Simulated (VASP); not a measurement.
# KRb2AsF6 (I4/m) in VASP: single point with PBEsol

Aim: the single point of KRb2AsF6 with PBEsol.

All numbers are computed with VASP 6.6.1; they aren't measurements. Logs are shortened: lines on timing, memory, paths and dates and some standing lists are left out, and cuts for length are marked.

## (1) The cell of the first run

Symmetry: I4/m, No. 87, tetragonal system. The conventional cell has a = 6.419 Å, b = 6.419 Å, c = 9.078 Å, α = 90.00°, β = 90.00°, γ = 90.00°. K (site symmetry 4/m) has 6 F at 2.49 Å within 3.3 Å. Rb (site symmetry -4) has 12 F at 3.19 to 3.24 Å and 4 As at 3.93 Å and 4 K at 3.93 Å within 4.2 Å. As (site symmetry 4/m) has 6 F at 2.05 Å within 2.7 Å. F (site symmetry m) has 1 As at 2.05 Å and 1 K at 2.49 Å within 2.7 Å. Within 2.7 Å of F (site symmetry 4) lie 1 As at 2.05 Å and 1 K at 2.49 Å.

## (2) Single point, PBEsol

File INCAR:

```
ALGO     = Normal         # electronic algorithm
EDIFF    = 1E-6           # SCF threshold, eV
ENCUT    = 520            # plane-wave cutoff, eV
GGA      = PS             # functional
ISIF     = 2              # what is computed and relaxed
ISMEAR   = 0              # smearing method
LASPH    = True           # aspherical terms in the spheres
LCHARG   = False          # write CHGCAR
LREAL    = False          # projectors in reciprocal space
LWAVE    = False          # write WAVECAR
NBANDS   = 48             # bands
NELM     = 80             # most SCF steps
PREC     = Accurate       # precision mode
SIGMA    = 0.05           # smearing width, eV
```

File KPOINTS:

```
k-points
0
Gamma
  4 4 4
```

File POSCAR:

```
KRb2AsF6
1.0
    0.0000000000      4.5391449497      4.5391449497
    4.5391449497      0.0000000000      4.5391449497
    4.5391449497      4.5391449497      0.0000000000
K Rb As F
1 2 1 6
Direct
    0.5000000000      0.5000000000      0.5000000000
    0.7500000000      0.7500000000      0.7500000000
    0.2500000000      0.2500000000      0.2500000000
    0.0000000000      0.0000000000      0.0000000000
    0.7708297362      0.2220103250      0.2291702638
    0.2220103250      0.2291702638      0.7779896750
    0.2291702638      0.7779896750      0.7708297362
    0.2255902944      0.7744097056      0.2255902944
    0.7744097056      0.2255902944      0.7744097056
    0.7779896750      0.7708297362      0.2220103250
```

Potentials or basis: VASP PAW PBE potentials, release 64 (K_sv, Rb_sv, As, F).

The run is started by

```
cat potpaw_PBE.64/K_sv/POTCAR potpaw_PBE.64/Rb_sv/POTCAR potpaw_PBE.64/As/POTCAR potpaw_PBE.64/F/POTCAR > POTCAR
mpirun -np 1 vasp_std > vasp.out
```

OUTCAR:

```text
EDIFF = 1E-6
   ENCUT = 520
   GGA = PS
   ISIF = 2
   ISMEAR = 0
   LASPH = True
   LREAL = False
   NELM = 80
   PREC = Accurate

 ion  position               nearest neighbor table
   1  0.500  0.500  0.500-   8 2.49   9 2.49   7 2.49   5 2.49   6 2.49  10 2.49   2 3.93   3 3.93
                             3 3.93   3 3.93   3 3.93   2 3.93   2 3.93   2 3.93
   2  0.750  0.750  0.750-  10 3.19   5 3.19   6 3.19   7 3.19   9 3.22   9 3.22   8 3.22   8 3.22
                            10 3.24   6 3.24   5 3.24   7 3.24   1 3.93   4 3.93   1 3.93   1 3.93
   3  0.250  0.250  0.250-   5 3.19  10 3.19   7 3.19   6 3.19   8 3.22   9 3.22   9 3.22   8 3.22
                             7 3.24   5 3.24   6 3.24  10 3.24   4 3.93   1 3.93   4 3.93   4 3.93
   4  0.000  0.000  0.000-   8 2.05   9 2.05   7 2.05   5 2.05   6 2.05  10 2.05   2 3.93   3 3.93
                             2 3.93   2 3.93   2 3.93   3 3.93   3 3.93   3 3.93
   5  0.771  0.222  0.229-   4 2.05   1 2.49   2 3.19   3 3.19   2 3.24   3 3.24
   6  0.222  0.229  0.778-   4 2.05   1 2.49   3 3.19   2 3.19   2 3.24   3 3.24
   7  0.229  0.778  0.771-   4 2.05   1 2.49   2 3.19   3 3.19   2 3.24   3 3.24
   8  0.226  0.774  0.226-   4 2.05   1 2.49   2 3.22   3 3.22   2 3.22   3 3.22
   9  0.774  0.226  0.774-   4 2.05   1 2.49   2 3.22   2 3.22   3 3.22   3 3.22
  10  0.778  0.771  0.222-   4 2.05   1 2.49   2 3.19   3 3.19   2 3.24   3 3.24

  LATTYP: Found a face centered cubic cell.
 ALAT       =     9.0782898994

  Lattice vectors:

 A1 = (   0.0000000000,   4.5391449497,   4.5391449497)
 A2 = (   4.5391449497,   0.0000000000,   4.5391449497)
 A3 = (   4.5391449497,   4.5391449497,   0.0000000000)

Analysis of symmetry for initial positions (statically):
=====================================================================
 Subroutine PRICEL returns:
 Original cell was already a primitive cell.

 Routine SETGRP: Setting up the symmetry group for a
 face centered cubic supercell.

 Subroutine GETGRP returns: Found  8 space group operations
 (whereof  8 operations were pure point group operations)
 out of a pool of 48 trial point group operations.

The static configuration has the point symmetry C_4h.

Analysis of symmetry for dynamics (positions and initial velocities):
=====================================================================
 Subroutine PRICEL returns:
 Original cell was already a primitive cell.

 Routine SETGRP: Setting up the symmetry group for a
 face centered cubic supercell.

 Subroutine GETGRP returns: Found  8 space group operations
 (whereof  8 operations were pure point group operations)
 out of a pool of 48 trial point group operations.

The dynamic configuration has the point symmetry C_4h.

 Subroutine INISYM returns: Found  8 space group operations
 (whereof  8 operations are pure point group operations),
 and found     1 'primitive' translations

----------------------------------------------------------------------------------------

                                     Primitive cell

  volume of cell :     187.0476

  direct lattice vectors                    reciprocal lattice vectors
     0.000000000  4.539144950  4.539144950    -0.110152904  0.110152904  0.110152904
     4.539144950  0.000000000  4.539144950     0.110152904 -0.110152904  0.110152904
     4.539144950  4.539144950  0.000000000     0.110152904  0.110152904 -0.110152904

  length of vectors
     6.419320349  6.419320349  6.419320349     0.190790427  0.190790427  0.190790427

  position of ions in fractional coordinates (direct lattice)
     0.500000000  0.500000000  0.500000000
     0.750000000  0.750000000  0.750000000
     0.250000000  0.250000000  0.250000000
     0.000000000  0.000000000  0.000000000
     0.770829736  0.222010325  0.229170264
     0.222010325  0.229170264  0.777989675
     0.229170264  0.777989675  0.770829736
     0.225590294  0.774409706  0.225590294
     0.774409706  0.225590294  0.774409706
     0.777989675  0.770829736  0.222010325

  ion indices of the primitive-cell ions
   primitive index   ion index
                 1           1
                 2           2
                 3           3
                 4           4
                 5           5
                 6           6
                 7           7
                 8           8
                 9           9
                10          10

----------------------------------------------------------------------------------------

 KPOINTS: k-points

Automatic generation of k-mesh.
 Grid dimensions read from file:
 generate k-points for:    4    4    4

 Generating k-lattice:

  Cartesian coordinates                     Fractional coordinates (reciprocal lattice)
    -0.027538226  0.027538226  0.027538226     0.250000000  0.000000000  0.000000000
     0.027538226 -0.027538226  0.027538226     0.000000000  0.250000000  0.000000000
     0.027538226  0.027538226 -0.027538226     0.000000000  0.000000000  0.250000000

  Length of vectors
     0.047697607  0.047697607  0.047697607

  Shift w.r.t. Gamma in fractional coordinates (k-lattice)
     0.000000000  0.000000000  0.000000000

 Subroutine IBZKPT returns following result:
 ===========================================

 Found     14 irreducible k-points:

 Following reciprocal coordinates:
            Coordinates               Weight
  0.000000  0.000000  0.000000      1.000000
  0.250000  0.000000  0.000000      8.000000
  0.500000  0.000000  0.000000      4.000000
  0.250000  0.250000  0.000000      4.000000
  0.250000  0.000000  0.250000      2.000000
  0.500000  0.250000  0.000000      8.000000
  0.250000  0.000000  0.500000      8.000000
  0.250000  0.500000  0.000000      8.000000
 -0.250000  0.250000  0.000000      8.000000
  0.250000  0.000000 -0.250000      4.000000
  0.500000  0.500000  0.000000      2.000000
  0.500000  0.000000  0.500000      1.000000
 -0.250000  0.500000  0.250000      2.000000
  0.250000 -0.250000  0.500000      4.000000
   k-points           NKPTS =     14   k-points in BZ     NKDIM =     14   number of bands    NBANDS=     48
   number of dos      NEDOS =    301   number of ions     NIONS =     10
   total plane-waves  NPLWV = 110592
   dimension x,y,z NGX =    48 NGY =   48 NGZ =   48
   dimension x,y,z NGXF=    96 NGYF=   96 NGZF=   96
   ions per type =               1   2   1   6
   NGX,Y,Z   is equivalent  to a cutoff of  12.43, 12.43, 12.43 a.u.
   NGXF,Y,Z  is equivalent  to a cutoff of  24.86, 24.86, 24.86 a.u.
 SYSTEM =  unknown system
   PREC   = accura    normal or accurate (medium, high low for compatibility)
   ISTART =      0    job   : 0-new  1-cont  2-samecut
   ICHARG =      2    charge: 1-file 2-atom 10-const
   ISPIN  =      1    spin polarized calculation?
   LNONCOLLINEAR =      F non collinear calculations
   LSORBIT =      F    spin-orbit coupling
   LASPH  =      T    aspherical Exc in radial PAW
   ENCUT  =  520.0 eV  38.22 Ry    6.18 a.u.  11.94 11.94 11.94*2*pi/ulx,y,z
   NELM   =     80;   NELMIN=  2; NELMDL= -5     # of ELM steps
   EDIFF  = 0.1E-05   stopping-criterion for ELM
   LREAL  =      F    real-space projection
   EDIFFG = 0.1E-04   stopping-criterion for IOM
   NSW    =      0    number of steps for IOM
   IBRION =     -1    ionic relax: 0-MD 1-quasi-New 2-CG
   NFREE  =      0    steps in history (QN), initial steepest desc. (CG)
   ISIF   =      2    stress and relaxation
   ISYM   =      2    0-nonsym 1-usesym 2-fastsym
   POTIM  = 0.5000    time-step for ionic-motion
   TEBEG  =    0.0;   TEEND  =   0.0 temperature during run
   PSTRESS=    0.0 pullay stress
   NELECT =      74.0000    total number of electrons
   NUPDOWN=      -1.0000    fix difference up-down
   EMIN   =  10.00;   EMAX   =-10.00  energy-range for DOS
   EFERMI =   0.00;   METHOD = LEGACY
   ISMEAR =     0;   SIGMA  =   0.05  broadening in eV -4-tet -1-fermi 0-gaus
   EFERMI_NEDOS =   21; number of points for ismear=-14 and -15
   IALGO  =     38    algorithm
   IMIX   =      4    mixing-type and parameters
     AMIX     =   0.40;   BMIX     =  1.00
     AMIX_MAG =   1.60;   BMIX_MAG =  1.00
  volume/ion in A,a.u.               =      18.70       126.23
  Fermi-wavevector in a.u.,A,eV,Ry     =   1.201807  2.271086 19.651436  1.444340
  Thomas-Fermi vector in A             =   2.337606
   LORBIT       =      0    0 simple, 1 ext, 2 COOP (PROOUT), +10 PAW based schemes
   GGA     = PS    functional components
   LHFCALC =     F    Hartree Fock is set to
   AEXX    =    0.0000 exact exchange contribution
   IVDW    =     0    specifies the selected vdW correction
   LEPSILON=     F    determine dielectric tensor
   LRPA    =     F    only Hartree local field effects (RPA)
 non-spin polarized calculation
 Gauss-broadening in eV      SIGMA  =   0.05
  energy-cutoff  :      520.00
  volume of cell :      187.05
 maximum number of plane-waves:      5084
   NGX = 23   NGY = 23   NGZ = 23

 number of electron      74.0000006 magnetization

 Free energy of the ion-electron system (eV)
  ---------------------------------------------------
  ext. energy  EPLUGINS =         0.00000000
  ---------------------------------------------------
  free energy    TOTEN  =       -45.22642134 eV

  energy without entropy =      -45.22642134  energy(sigma->0) =      -45.22642134

 E-fermi :   0.1605     XC(G=0):  -8.6763

 val. band max:       -0.1383213798   @ k =   0.5000   0.0000   0.0000
 cond. band min:       4.3525224058   @ k =   0.2500   0.0000   0.0000
 fundamental gap:      4.4908437856
 Fermi energy:         0.1605058830

 k-point     1 :       0.0000    0.0000    0.0000
  band No.  band energies     occupation
      1     -27.6689      2.00000
      2     -25.6116      2.00000
      3     -25.5850      2.00000
      4     -22.4293      2.00000
      5     -22.0244      2.00000
      6     -22.0232      2.00000
[... 40 lines left out ...]
     47       8.2380      0.00000
     48       8.2384      0.00000
[... 661 lines left out ...]
     47       7.9885      0.00000
     48       8.3782      0.00000

------------------------ aborting loop because EDIFF is reached ----------------------------------------

  FORCE on cell =-STRESS in cart. coord.  units (eV):
  Direction    XX          YY          ZZ          XY          YZ          ZX
  --------------------------------------------------------------------------------------
  -------------------------------------------------------------------------------------
  Total       -0.0500549     -0.0427694     -0.0500549      0.0000000      0.0000000      0.0000001
  in kB       -0.4287512     -0.3663459     -0.4287512      0.0000000      0.0000000      0.0000007
  external PRESSURE =      -0.4079495 kB  Pullay stress =       0.0000000 kB

 VOLUME and BASIS-vectors are now :
 -----------------------------------------------------------------------------
  energy-cutoff  :      520.00
  volume of cell :      187.05
      direct lattice vectors                 reciprocal lattice vectors
     0.000000000  4.539144950  4.539144950    -0.110152904  0.110152904  0.110152904
     4.539144950  0.000000000  4.539144950     0.110152904 -0.110152904  0.110152904
     4.539144950  4.539144950  0.000000000     0.110152904  0.110152904 -0.110152904

 POSITION                                       TOTAL-FORCE (eV/Angst)
 -----------------------------------------------------------------------------------
      4.53914      4.53914      4.53914         0.000000     -0.000000      0.000000
      6.80872      6.80872      6.80872         0.000000     -0.000000      0.000000
      2.26957      2.26957      2.26957         0.000000     -0.000000     -0.000000
      0.00000      0.00000      0.00000         0.000000     -0.000000     -0.000000
      2.04797      4.53914      4.50664         0.001065     -0.000000     -0.014238
      4.57164      4.53914      2.04797         0.014238     -0.000000      0.001065
      7.03032      4.53914      4.57164        -0.001065     -0.000000      0.014238
      4.53914      2.04797      4.53914         0.000000      0.003033      0.000000
      4.53914      7.03032      4.53914         0.000000     -0.003033      0.000000
      4.50664      4.53914      7.03032        -0.014238     -0.000000     -0.001065
 -----------------------------------------------------------------------------------
    total drift:                               -0.000000     -0.000000     -0.000000

  FREE ENERGIE OF THE ION-ELECTRON SYSTEM (eV)
  ---------------------------------------------------
  free  energy   TOTEN  =       -45.2264213355 eV

  energy  without entropy=      -45.2264213355  energy(sigma->0) =      -45.22642134
```

Wall time 2.6 min (1 thread of Intel Xeon Platinum 8488C (Sapphire Rapids), shared host); peak memory 0.38 GiB.

What came out:

* Free energy: -45.2264 eV
* Pressure: 0.0 GPa
* Largest force: 0.014 eV/Å
* Band gap on the k mesh: 4.49 eV

Forces in eV/Å, atoms in the order of the input:
```
K    0.000  0.000  0.000
Rb   0.000  0.000  0.000
Rb   0.000  0.000  0.000
As   0.000  0.000  0.000
F    0.001  0.000 -0.014
F    0.014  0.000  0.001
F   -0.001  0.000  0.014
F    0.000  0.003  0.000
F    0.000 -0.003  0.000
F   -0.014  0.000 -0.001
```

Levels at points of the mesh, in eV from the valence-band top:
| k point | band 34 | band 35 | band 36 | band 37 | band 38 | band 39 | band 40 | band 41 |
| --- | --- | --- | --- | --- | --- | --- | --- | --- |
| (0.00, 0.00, 0.00) | -2.63 | -2.63 | -2.63 | -0.49 | 4.54 | 4.93 | 4.93 | 4.93 |
| (0.50, 0.00, 0.00) | -2.75 | -2.74 | -2.72 | 0.00 | 4.49 | 5.11 | 5.11 | 6.32 |
| (0.50, 0.50, 0.00) | -2.89 | -2.89 | -2.64 | -0.24 | 4.96 | 5.32 | 5.32 | 6.71 |
| (0.50, 0.00, 0.50) | -2.89 | -2.89 | -2.64 | -0.24 | 4.96 | 5.32 | 5.32 | 6.71 |

Caveat: the PAW data sets were made with another functional, which shifts forces and pressure a little.
